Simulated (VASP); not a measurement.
# ReOs (P-6m2) in VASP: notebook

ReOs is run at these levels: PBEsol; tasks: single point, relaxation of cell and atoms.

Program: VASP 6.6.1. These are calculated values, not measurements. Logs are shortened: lines on timing, memory, paths and dates and some standing lists are left out, and cuts for length are marked.

**1. The cell of the first run**

Symmetry: P-6m2, No. 187, hexagonal system. The conventional cell has a = 2.744 Å, b = 2.744 Å, c = 4.353 Å, α = 90.00°, β = 90.00°, γ = 120.00°. Within 3.5 Å of Re (site symmetry -6m2) lie 6 Os at 2.69 Å and 6 Re at 2.74 Å. Os (site symmetry -6m2) has 6 Re at 2.69 Å and 6 Os at 2.74 Å within 3.5 Å.

**2. Single point, PBEsol**

Contents of INCAR:

```
PREC = Accurate
ENCUT = 520
EDIFF = 1E-6
ISMEAR = 0
SIGMA = 0.1
LREAL = F
LASPH = T
NELM = 100
ALGO = Normal
ISIF = 2
LWAVE = F
LCHARG = T
GGA = PS
LELF = T
LVHAR = T
NBANDS = 14
```

Contents of KPOINTS:

```
regular mesh
0
Gamma
  18 18 10
```

Contents of POSCAR:

```
ReOs
1.0
    2.7440008692      0.0000000000      0.0000000000
   -1.3720004346      2.3763744607      0.0000000000
    0.0000000000      0.0000000000      4.3529612529
Re Os
1 1
Direct
    0.6666666667      0.3333333333      0.5000000000
    0.0000000000      0.0000000000      0.0000000000
```

Potentials or basis: VASP PAW PBE potentials, release 64 (Re, Os).

Launch:

```console
$ cat potpaw_PBE.64/Re/POTCAR potpaw_PBE.64/Os/POTCAR > POTCAR
$ mpirun -np 1 vasp_std > vasp.out
```

OUTCAR:

```text
PREC = Accurate
   ENCUT = 520
   EDIFF = 1E-6
   ISMEAR = 0
   LREAL = F
   LASPH = T
   NELM = 100
   ISIF = 2
   GGA = PS

 ion  position               nearest neighbor table
   1  0.667  0.333  0.500-   2 2.69   2 2.69   2 2.69   2 2.69   2 2.69   2 2.69
   2  0.000  0.000  0.000-   1 2.69   1 2.69   1 2.69   1 2.69   1 2.69   1 2.69

  LATTYP: Found a hexagonal cell.
 ALAT       =     2.7440008692
 C/A-ratio  =     1.5863556392

  Lattice vectors:

 A1 = (   2.7440008692,   0.0000000000,   0.0000000000)
 A2 = (  -1.3720004346,   2.3763744607,   0.0000000000)
 A3 = (   0.0000000000,   0.0000000000,   4.3529612529)

Analysis of symmetry for initial positions (statically):
=====================================================================
 Subroutine PRICEL returns:
 Original cell was already a primitive cell.

 Routine SETGRP: Setting up the symmetry group for a
 hexagonal supercell.

 Subroutine GETGRP returns: Found 12 space group operations
 (whereof 12 operations were pure point group operations)
 out of a pool of 24 trial point group operations.

The static configuration has the point symmetry D_3h.

Analysis of symmetry for dynamics (positions and initial velocities):
=====================================================================
 Subroutine PRICEL returns:
 Original cell was already a primitive cell.

 Routine SETGRP: Setting up the symmetry group for a
 hexagonal supercell.

 Subroutine GETGRP returns: Found 12 space group operations
 (whereof 12 operations were pure point group operations)
 out of a pool of 24 trial point group operations.

The dynamic configuration has the point symmetry D_3h.

 Subroutine INISYM returns: Found 12 space group operations
 (whereof 12 operations are pure point group operations),
 and found     1 'primitive' translations

----------------------------------------------------------------------------------------

                                     Primitive cell

  volume of cell :      28.3847

  direct lattice vectors                    reciprocal lattice vectors
     2.744000869  0.000000000  0.000000000     0.364431371  0.210404550  0.000000000
    -1.372000435  2.376374461  0.000000000     0.000000000  0.420809101  0.000000000
     0.000000000  0.000000000  4.352961253     0.000000000  0.000000000  0.229728670

  length of vectors
     2.744000869  2.744000869  4.352961253     0.420809101  0.420809101  0.229728670

  position of ions in fractional coordinates (direct lattice)
     0.666666667  0.333333333  0.500000000
     0.000000000  0.000000000  0.000000000

  ion indices of the primitive-cell ions
   primitive index   ion index
                 1           1
                 2           2

----------------------------------------------------------------------------------------

 KPOINTS: regular mesh

Automatic generation of k-mesh.
 Grid dimensions read from file:
 generate k-points for:   18   18   10

 Generating k-lattice:

  Cartesian coordinates                     Fractional coordinates (reciprocal lattice)
     0.020246187  0.011689142  0.000000000     0.055555556  0.000000000  0.000000000
     0.000000000  0.023378283  0.000000000     0.000000000  0.055555556  0.000000000
     0.000000000  0.000000000  0.022972867     0.000000000  0.000000000  0.100000000

  Length of vectors
     0.023378283  0.023378283  0.022972867

  Shift w.r.t. Gamma in fractional coordinates (k-lattice)
     0.000000000  0.000000000  0.000000000

 Subroutine IBZKPT returns following result:
 ===========================================

 Found    222 irreducible k-points:

 Following reciprocal coordinates:
            Coordinates               Weight
  0.000000  0.000000  0.000000      1.000000
  0.055556  0.000000  0.000000      6.000000
  0.111111  0.000000  0.000000      6.000000
  0.166667 -0.000000  0.000000      6.000000
  0.222222  0.000000  0.000000      6.000000
  0.277778  0.000000  0.000000      6.000000
[... 16 lines left out ...]
  0.333333  0.111111  0.000000     12.000000
  0.388889  0.111111  0.000000     12.000000
 [... further k-points ...]
   k-points           NKPTS =    222   k-points in BZ     NKDIM =    222   number of bands    NBANDS=     14
   number of dos      NEDOS =    301   number of ions     NIONS =      2
   total plane-waves  NPLWV =  12800
   dimension x,y,z NGX =    20 NGY =   20 NGZ =   32
   dimension x,y,z NGXF=    40 NGYF=   40 NGZF=   64
   ions per type =               1   1
   NGX,Y,Z   is equivalent  to a cutoff of  12.12, 12.12, 12.22 a.u.
   NGXF,Y,Z  is equivalent  to a cutoff of  24.23, 24.23, 24.44 a.u.
 SYSTEM =  unknown system
   PREC   = accura    normal or accurate (medium, high low for compatibility)
   ISTART =      0    job   : 0-new  1-cont  2-samecut
   ICHARG =      2    charge: 1-file 2-atom 10-const
   ISPIN  =      1    spin polarized calculation?
   LNONCOLLINEAR =      F non collinear calculations
   LSORBIT =      F    spin-orbit coupling
   LASPH  =      T    aspherical Exc in radial PAW
   ENCUT  =  520.0 eV  38.22 Ry    6.18 a.u.   5.10  5.10  8.09*2*pi/ulx,y,z
   NELM   =    100;   NELMIN=  2; NELMDL= -5     # of ELM steps
   EDIFF  = 0.1E-05   stopping-criterion for ELM
   LREAL  =      F    real-space projection
   EDIFFG = 0.1E-04   stopping-criterion for IOM
   NSW    =      0    number of steps for IOM
   IBRION =     -1    ionic relax: 0-MD 1-quasi-New 2-CG
   NFREE  =      0    steps in history (QN), initial steepest desc. (CG)
   ISIF   =      2    stress and relaxation
   ISYM   =      2    0-nonsym 1-usesym 2-fastsym
   POTIM  = 0.5000    time-step for ionic-motion
   TEBEG  =    0.0;   TEEND  =   0.0 temperature during run
   PSTRESS=    0.0 pullay stress
   NELECT =      15.0000    total number of electrons
   NUPDOWN=      -1.0000    fix difference up-down
   EMIN   =  10.00;   EMAX   =-10.00  energy-range for DOS
   EFERMI =   0.00;   METHOD = LEGACY
   ISMEAR =     0;   SIGMA  =   0.10  broadening in eV -4-tet -1-fermi 0-gaus
   EFERMI_NEDOS =   21; number of points for ismear=-14 and -15
   IALGO  =     38    algorithm
   IMIX   =      4    mixing-type and parameters
     AMIX     =   0.40;   BMIX     =  1.00
     AMIX_MAG =   1.60;   BMIX_MAG =  1.00
  volume/ion in A,a.u.               =      14.19        95.77
  Fermi-wavevector in a.u.,A,eV,Ry     =   1.323561  2.501168 23.834871  1.751814
  Thomas-Fermi vector in A             =   2.453160
   LORBIT       =      0    0 simple, 1 ext, 2 COOP (PROOUT), +10 PAW based schemes
   GGA     = PS    functional components
   LHFCALC =     F    Hartree Fock is set to
   AEXX    =    0.0000 exact exchange contribution
   IVDW    =     0    specifies the selected vdW correction
   LEPSILON=     F    determine dielectric tensor
   LRPA    =     F    only Hartree local field effects (RPA)
 non-spin polarized calculation
 Gauss-broadening in eV      SIGMA  =   0.10
  energy-cutoff  :      520.00
  volume of cell :       28.38
 maximum number of plane-waves:       780
   NGX = 11   NGY = 11   NGZ = 17

 number of electron      15.0000000 magnetization

 Free energy of the ion-electron system (eV)
  ---------------------------------------------------
  ext. energy  EPLUGINS =         0.00000000
  ---------------------------------------------------
  free energy    TOTEN  =       -25.78337033 eV

  energy without entropy =      -25.77515279  energy(sigma->0) =      -25.77926156

 E-fermi :   8.5888     XC(G=0): -14.0466

 val. band max:        8.5804116859   @ k =   0.2778   0.0000   0.1000
 cond. band min:       8.5950987640   @ k =   0.2222   0.1111   0.0000
 fundamental gap:      0.0146870781
 Fermi energy:         8.5888416695

 k-point     1 :       0.0000    0.0000    0.0000
  band No.  band energies     occupation
      1      -1.8811      2.00000
      2       1.3259      2.00000
      3       6.0798      2.00000
      4       6.0798      2.00000
      5       6.4889      2.00000
      6       7.3242      2.00000
      7       7.3242      2.00000
      8       7.7787      2.00000
      9       7.7787      2.00000
     10       9.0549      0.00000
     11      11.3175      0.00000
     12      11.3175      0.00000
     13      18.4006      0.00000
     14      22.7204      0.00000

 k-point     2 :       0.0556    0.0000    0.0000
  band No.  band energies     occupation
      1      -1.7539      2.00000
      2       1.4416      2.00000
      3       5.8376      2.00000
      4       6.1895      2.00000
      5       6.6702      2.00000
      6       7.2624      2.00000
      7       7.4363      2.00000
      8       7.5899      2.00000
      9       7.6875      2.00000
     10       8.6004      0.87001
     11      11.3808      0.00000
     12      11.9842      0.00000
     13      18.3965      0.00000
     14      22.9972      0.00000

 k-point     3 :       0.1111    0.0000    0.0000
  band No.  band energies     occupation
      1      -1.3831      2.00000
      2       1.7658      2.00000
      3       5.4229      2.00000
      4       6.5138      2.00000
      5       6.7726      2.00000
      6       6.9012      2.00000
      7       7.2841      2.00000
      8       7.4448      2.00000
      9       7.7677      2.00000
     10       8.0902      2.00000
     11      11.5419      0.00000
     12      13.2620      0.00000
     13      18.3571      0.00000
     14      23.7584      0.00000

 k-point     4 :       0.1667   -0.0000    0.0000
  band No.  band energies     occupation
      1      -0.8029      2.00000
      2       2.2137      2.00000
      3       5.0166      2.00000
      4       5.9471      2.00000
      5       6.5428      2.00000
      6       7.0385      2.00000
      7       7.1160      2.00000
      8       7.6778      2.00000
      9       7.7721      2.00000
     10       8.3051      1.99994
     11      11.7431      0.00000
     12      14.6908      0.00000
     13      18.2363      0.00000
     14      24.6500      0.00000

 k-point     5 :       0.2222    0.0000    0.0000
  band No.  band energies     occupation
      1      -0.0771      2.00000
      2       2.5868      2.00000
      3       4.7953      2.00000
      4       5.0213      2.00000
      5       6.3132      2.00000
      6       6.7622      2.00000
      7       7.4923      2.00000
      8       7.7366      2.00000
      9       8.2775      1.99999
     10       9.0236      0.00000
     11      11.9364      0.00000
[... 276 lines left out ...]
 k-point    22 :       0.2778    0.1111    0.0000
  band No.  band energies     occupation
      1       1.7065      2.00000
      2       2.8298      2.00000
      3       3.5036      2.00000
      4       4.7523      2.00000
      5       5.8249      2.00000
      6       6.6167      2.00000
      7       7.1181      2.00000
      8       9.3266      0.00000
      9      10.0975      0.00000
     10      11.6351      0.00000
     11      12.0178      0.00000
     12      17.7456      0.00000
     13      19.4906      0.00000
     14      20.1090      0.00000

 k-point    23 :       0.3333    0.1111    0.0000
  band No.  band energies     occupation
      1       2.1383      2.00000
      2       2.6115      2.00000
      3       3.0619      2.00000
      4       5.2095      2.00000
      5       5.7083      2.00000
      6       6.8601      2.00000
      7       7.0445      2.00000
      8      10.1552      0.00000
      9      10.9518      0.00000
     10      12.0662      0.00000
     11      12.6482      0.00000
     12      17.7644      0.00000
     13      18.3849      0.00000
     14      20.6427      0.00000

 k-point    24 :       0.3889    0.1111    0.0000
  band No.  band energies     occupation
      1       2.2550      2.00000
      2       2.5367      2.00000
      3       2.7907      2.00000
      4       5.6536      2.00000
      5       5.6605      2.00000
      6       6.6782      2.00000
      7       7.3800      2.00000
      8      10.8653      0.00000
      9      11.6723      0.00000
     10      12.0925      0.00000
     11      13.5431      0.00000
     12      16.3919      0.00000
     13      18.5884      0.00000
     14      19.5586      0.00000

 [... further k-points ...]
[... 5 lines left out ...]
  --------------------------------------------------------------------------------------
  -------------------------------------------------------------------------------------
  Total        0.0449988      0.0449988      0.0223233      0.0000000      0.0000000     -0.0000000
  in kB        2.5399669      2.5399669      1.2600440      0.0000000      0.0000000     -0.0000000
  external PRESSURE =       2.1133259 kB  Pullay stress =       0.0000000 kB

 VOLUME and BASIS-vectors are now :
 -----------------------------------------------------------------------------
  energy-cutoff  :      520.00
  volume of cell :       28.38
      direct lattice vectors                 reciprocal lattice vectors
     2.744000869  0.000000000  0.000000000     0.364431371  0.210404550  0.000000000
    -1.372000435  2.376374461  0.000000000     0.000000000  0.420809101  0.000000000
     0.000000000  0.000000000  4.352961253     0.000000000  0.000000000  0.229728670

 POSITION                                       TOTAL-FORCE (eV/Angst)
 -----------------------------------------------------------------------------------
      1.37200      0.79212      2.17648        -0.000000      0.000000      0.000000
      0.00000      0.00000      0.00000         0.000000     -0.000000      0.000000
 -----------------------------------------------------------------------------------
    total drift:                               -0.000000      0.000000      0.000000

  FREE ENERGIE OF THE ION-ELECTRON SYSTEM (eV)
  ---------------------------------------------------
  free  energy   TOTEN  =       -25.7833703260 eV

  energy  without entropy=      -25.7751527892  energy(sigma->0) =      -25.77926156
```

Run time: 45 s. Hardware: 1 thread of AMD EPYC 9R45 (Zen 5), shared host; peak memory 0.19 GiB.

What came out:

* Free energy: -25.7834 eV
* Pressure: 0.2 GPa
* Band gap on the k mesh: zero (an odd number of electrons rules out a gap without spin polarisation)

Stress tensor (GPa, compression positive):
```
0.25 0.00 0.00
0.00 0.25 0.00
0.00 0.00 0.13
```

Caveat: the PAW data sets were made with another functional, which shifts forces and pressure a little; spin-orbit coupling is left out, which moves the levels of the heavy elements.

[end of part 1 of 2]
